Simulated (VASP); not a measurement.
# InPt3 (Pm-3m) in VASP: notebook, part 2 of 2

VASP 6.6.1. Earlier steps stand in the parts before.

### 3 Electric field gradients, PBEsol (15.54 Å³/atom)

Input file INCAR:

```
  PREC = Accurate
  ENCUT = 520
  EDIFF = 1E-8
  ISMEAR = -1
  SIGMA = 0.05
  LREAL = False
  LASPH = True
  NELM = 60
  ALGO = Normal
  ISIF = 2
  LWAVE = False
  LCHARG = False
  GGA = PS
  LEFG = True
  NBANDS = 30
```

Input file KPOINTS:

```
Automatic mesh
0
Gamma
  10 10 10
```

Input file POSCAR:

```
InPt3
1.0
    3.9612340929      0.0000000000      0.0000000000
    0.0000000000      3.9612340929      0.0000000000
    0.0000000000      0.0000000000      3.9612340929
In Pt
1 3
Direct
    0.0000000000      0.0000000000      0.0000000000
    0.5000000000      0.5000000000      0.0000000000
    0.0000000000      0.5000000000      0.5000000000
    0.5000000000      0.0000000000      0.5000000000
```

Potentials or basis: VASP PAW PBE potentials, release 64 (In_d, Pt).

Launch:

```bash
$ cat potpaw_PBE.64/In_d/POTCAR potpaw_PBE.64/Pt/POTCAR > POTCAR
$ mpirun -np 1 vasp_std > vasp.out
```

OUTCAR:

```text
PREC = Accurate
   ENCUT = 520
   EDIFF = 1E-8
   ISMEAR = -1
   LREAL = False
   LASPH = True
   NELM = 60
   ISIF = 2
   GGA = PS

 ion  position               nearest neighbor table
   1  0.000  0.000  0.000-   2 2.80   3 2.80   4 2.80   3 2.80   4 2.80   2 2.80   3 2.80   3 2.80
                             2 2.80   4 2.80   4 2.80   2 2.80
   2  0.500  0.500  0.000-   1 2.80   3 2.80   4 2.80   3 2.80   4 2.80   1 2.80   4 2.80   4 2.80
                             1 2.80   3 2.80   3 2.80   1 2.80
   3  0.000  0.500  0.500-   1 2.80   2 2.80   4 2.80   1 2.80   2 2.80   1 2.80   4 2.80   1 2.80
                             2 2.80   4 2.80   2 2.80   4 2.80
   4  0.500  0.000  0.500-   1 2.80   2 2.80   3 2.80   1 2.80   2 2.80   2 2.80   3 2.80   2 2.80
                             1 2.80   3 2.80   1 2.80   3 2.80

  LATTYP: Found a simple cubic cell.
 ALAT       =     3.9612340929

  Lattice vectors:

 A1 = (   3.9612340929,   0.0000000000,   0.0000000000)
 A2 = (   0.0000000000,   3.9612340929,   0.0000000000)
 A3 = (   0.0000000000,   0.0000000000,   3.9612340929)

Analysis of symmetry for initial positions (statically):
=====================================================================
 Subroutine PRICEL returns:
 Original cell was already a primitive cell.

 Routine SETGRP: Setting up the symmetry group for a
 simple cubic supercell.

 Subroutine GETGRP returns: Found 48 space group operations
 (whereof 48 operations were pure point group operations)
 out of a pool of 48 trial point group operations.

The static configuration has the point symmetry O_h .

Analysis of symmetry for dynamics (positions and initial velocities):
=====================================================================
 Subroutine PRICEL returns:
 Original cell was already a primitive cell.

 Routine SETGRP: Setting up the symmetry group for a
 simple cubic supercell.

 Subroutine GETGRP returns: Found 48 space group operations
 (whereof 48 operations were pure point group operations)
 out of a pool of 48 trial point group operations.

The dynamic configuration has the point symmetry O_h .

 Subroutine INISYM returns: Found 48 space group operations
 (whereof 48 operations are pure point group operations),
 and found     1 'primitive' translations

----------------------------------------------------------------------------------------

                                     Primitive cell

  volume of cell :      62.1572

  direct lattice vectors                    reciprocal lattice vectors
     3.961234093  0.000000000  0.000000000     0.252446580  0.000000000  0.000000000
     0.000000000  3.961234093  0.000000000     0.000000000  0.252446580  0.000000000
     0.000000000  0.000000000  3.961234093     0.000000000  0.000000000  0.252446580

  length of vectors
     3.961234093  3.961234093  3.961234093     0.252446580  0.252446580  0.252446580

  position of ions in fractional coordinates (direct lattice)
     0.000000000  0.000000000  0.000000000
     0.500000000  0.500000000  0.000000000
     0.000000000  0.500000000  0.500000000
[... 95 lines left out ...]
   ISMEAR =    -1;   SIGMA  =   0.05  broadening in eV -4-tet -1-fermi 0-gaus
   EFERMI_NEDOS =   21; number of points for ismear=-14 and -15
   IALGO  =     38    algorithm
   IMIX   =      4    mixing-type and parameters
     AMIX     =   0.40;   BMIX     =  1.00
     AMIX_MAG =   1.60;   BMIX_MAG =  1.00
  volume/ion in A,a.u.               =      15.54       104.86
  Fermi-wavevector in a.u.,A,eV,Ry     =   1.447884  2.736104 28.522824  2.096368
  Thomas-Fermi vector in A             =   2.565788
   LORBIT       =      0    0 simple, 1 ext, 2 COOP (PROOUT), +10 PAW based schemes
   GGA     = PS    functional components
   LHFCALC =     F    Hartree Fock is set to
   AEXX    =    0.0000 exact exchange contribution
   IVDW    =     0    specifies the selected vdW correction
   LEPSILON=     F    determine dielectric tensor
   LRPA    =     F    only Hartree local field effects (RPA)
 non-spin polarized calculation
  energy-cutoff  :      520.00
  volume of cell :       62.16
 maximum number of plane-waves:      1743
 NGX is ok and might be reduce to    30
   NGX = 15   NGY = 15   NGZ = 15

 number of electron      43.0000025 magnetization

 Free energy of the ion-electron system (eV)
  ---------------------------------------------------
  ext. energy  EPLUGINS =         0.00000000
  ---------------------------------------------------
  free energy    TOTEN  =       -25.35136443 eV

  energy without entropy =      -25.32903607  energy(sigma->0) =      -25.34020025

 E-fermi :  11.3708     XC(G=0): -13.3564

 val. band max:       11.3681363770   @ k =   0.2000   0.2000   0.0000
 cond. band min:      11.3784505120   @ k =   0.3000   0.2000   0.1000
 fundamental gap:      0.0103141350
 Fermi energy:        11.3707909933

 k-point     1 :       0.0000    0.0000    0.0000
  band No.  band energies     occupation
      1      -2.9695      2.00000
      2      -2.9695      2.00000
      3      -2.8985      2.00000
      4      -2.8985      2.00000
      5      -2.8985      2.00000
      6       0.5239      2.00000
[... 781 lines left out ...]
     29      21.4240      0.00000
     30      22.0736      0.00000

 [... further k-points ...]

------------------------ aborting loop because EDIFF is reached ----------------------------------------

  FORCE on cell =-STRESS in cart. coord.  units (eV):
  Direction    XX          YY          ZZ          XY          YZ          ZX
  --------------------------------------------------------------------------------------
  -------------------------------------------------------------------------------------
  Total        2.2189951      2.2189951      2.2189951      0.0000000     -0.0000000      0.0000000
  in kB       57.1972840     57.1972840     57.1972840      0.0000000     -0.0000000      0.0000000
  external PRESSURE =      57.1972840 kB  Pullay stress =       0.0000000 kB

 VOLUME and BASIS-vectors are now :
 -----------------------------------------------------------------------------
  energy-cutoff  :      520.00
  volume of cell :       62.16
      direct lattice vectors                 reciprocal lattice vectors
     3.961234093  0.000000000  0.000000000     0.252446580  0.000000000  0.000000000
     0.000000000  3.961234093  0.000000000     0.000000000  0.252446580  0.000000000
     0.000000000  0.000000000  3.961234093     0.000000000  0.000000000  0.252446580

 POSITION                                       TOTAL-FORCE (eV/Angst)
 -----------------------------------------------------------------------------------
      0.00000      0.00000      0.00000         0.000000      0.000000      0.000000
      1.98062      1.98062      0.00000         0.000000      0.000000      0.000000
      0.00000      1.98062      1.98062         0.000000      0.000000      0.000000
      1.98062      0.00000      1.98062         0.000000      0.000000      0.000000
 -----------------------------------------------------------------------------------
    total drift:                                0.000000      0.000000     -0.000000

  FREE ENERGIE OF THE ION-ELECTRON SYSTEM (eV)
  ---------------------------------------------------
  free  energy   TOTEN  =       -25.3513644333 eV

  energy  without entropy=      -25.3290360722  energy(sigma->0) =      -25.34020025

 Electric field gradients (V/A^2)
---------------------------------------------------------------------
 ion       V_xx      V_yy      V_zz      V_xy      V_xz      V_yz
---------------------------------------------------------------------
   1       0.000     0.000     0.000    -0.000     0.000    -0.000
   2      48.415    48.415   -96.830    -0.000     0.000     0.000
   3     -96.830    48.415    48.415     0.000    -0.000     0.000
   4      48.415   -96.830    48.415    -0.000    -0.000     0.000
---------------------------------------------------------------------

 Electric field gradients after diagonalization (V/A^2)
 (convention: |V_zz| > |V_xx| > |V_yy|)
----------------------------------------------------------------------
 ion       V_xx      V_yy      V_zz     asymmetry (V_yy - V_xx)/ V_zz
----------------------------------------------------------------------
   1       0.000     0.000     0.000      -0.235
   2      48.415    48.415   -96.830       0.000
   3      48.415    48.415   -96.830       0.000
   4      48.415    48.415   -96.830       0.000
----------------------------------------------------------------------

           NMR quadrupolar parameters

 Cq : quadrupolar parameter    Cq=e*Q*V_zz/h
 eta: asymmetry parameters     (V_yy - V_xx)/ V_zz
 Q  : nuclear electric quadrupole moment in mb (millibarn)
----------------------------------------------------------------------
 ion       Cq(MHz)       eta       Q (mb)
----------------------------------------------------------------------
   1       0.000      -0.235       1.000
   2      -0.234       0.000       1.000
   3      -0.234       0.000       1.000
   4      -0.234       0.000       1.000
----------------------------------------------------------------------
```

stdout:

```text
POSCAR found type information on POSCAR InPt
 POSCAR found :  2 types and       4 ions
 scaLAPACK will be used
 -----------------------------------------------------------------------------
|                                                                             |
|                                                                             |
|     You enforced a specific xc type in the INCAR file but a different       |
|     I HOPE YOU KNOW WHAT YOU ARE DOING!                                     |
|                                                                             |
 -----------------------------------------------------------------------------

 LDA part: xc-table for (Slater+PW92), standard interpolation
 POSCAR, INCAR and KPOINTS ok, starting setup
 FFT: planning ... GRIDC
 FFT: planning ... GRID_SOFT
 FFT: planning ... GRID
 WAVECAR not read
 entering main loop
ion   1

ion   2

ion   3

ion   4
```

Wall time 3.1 min (1 thread of Intel Xeon 8259CL, shared host); peak memory 0.23 GiB.

Results:

```yaml
Free_energy: -25.3514 eV
Pressure: 5.7 GPa
Band_gap_on_the_k_mesh: zero (an odd number of electrons rules out a gap without spin polarisation)
Largest_electric_field_gradient_by_atom: In +0.0; Pt -96.8 V/Å²
```

Electric field gradients, principal values (V/Å²):
```
atom   least  middle  greatest (by size)
1 In   0.000   0.000               0.000
2 Pt  48.415  48.415             -96.830
3 Pt  48.415  48.415             -96.830
4 Pt  48.415  48.415             -96.830
```

Caveat: the cell stands under pressure; without QUAD_EFG the Cq values of the log hold for a quadrupole moment of 1 mb, not for the nuclei; the PAW data sets were made with another functional, which shifts forces and pressure a little; spin-orbit coupling is left out, which moves the levels of the heavy elements.
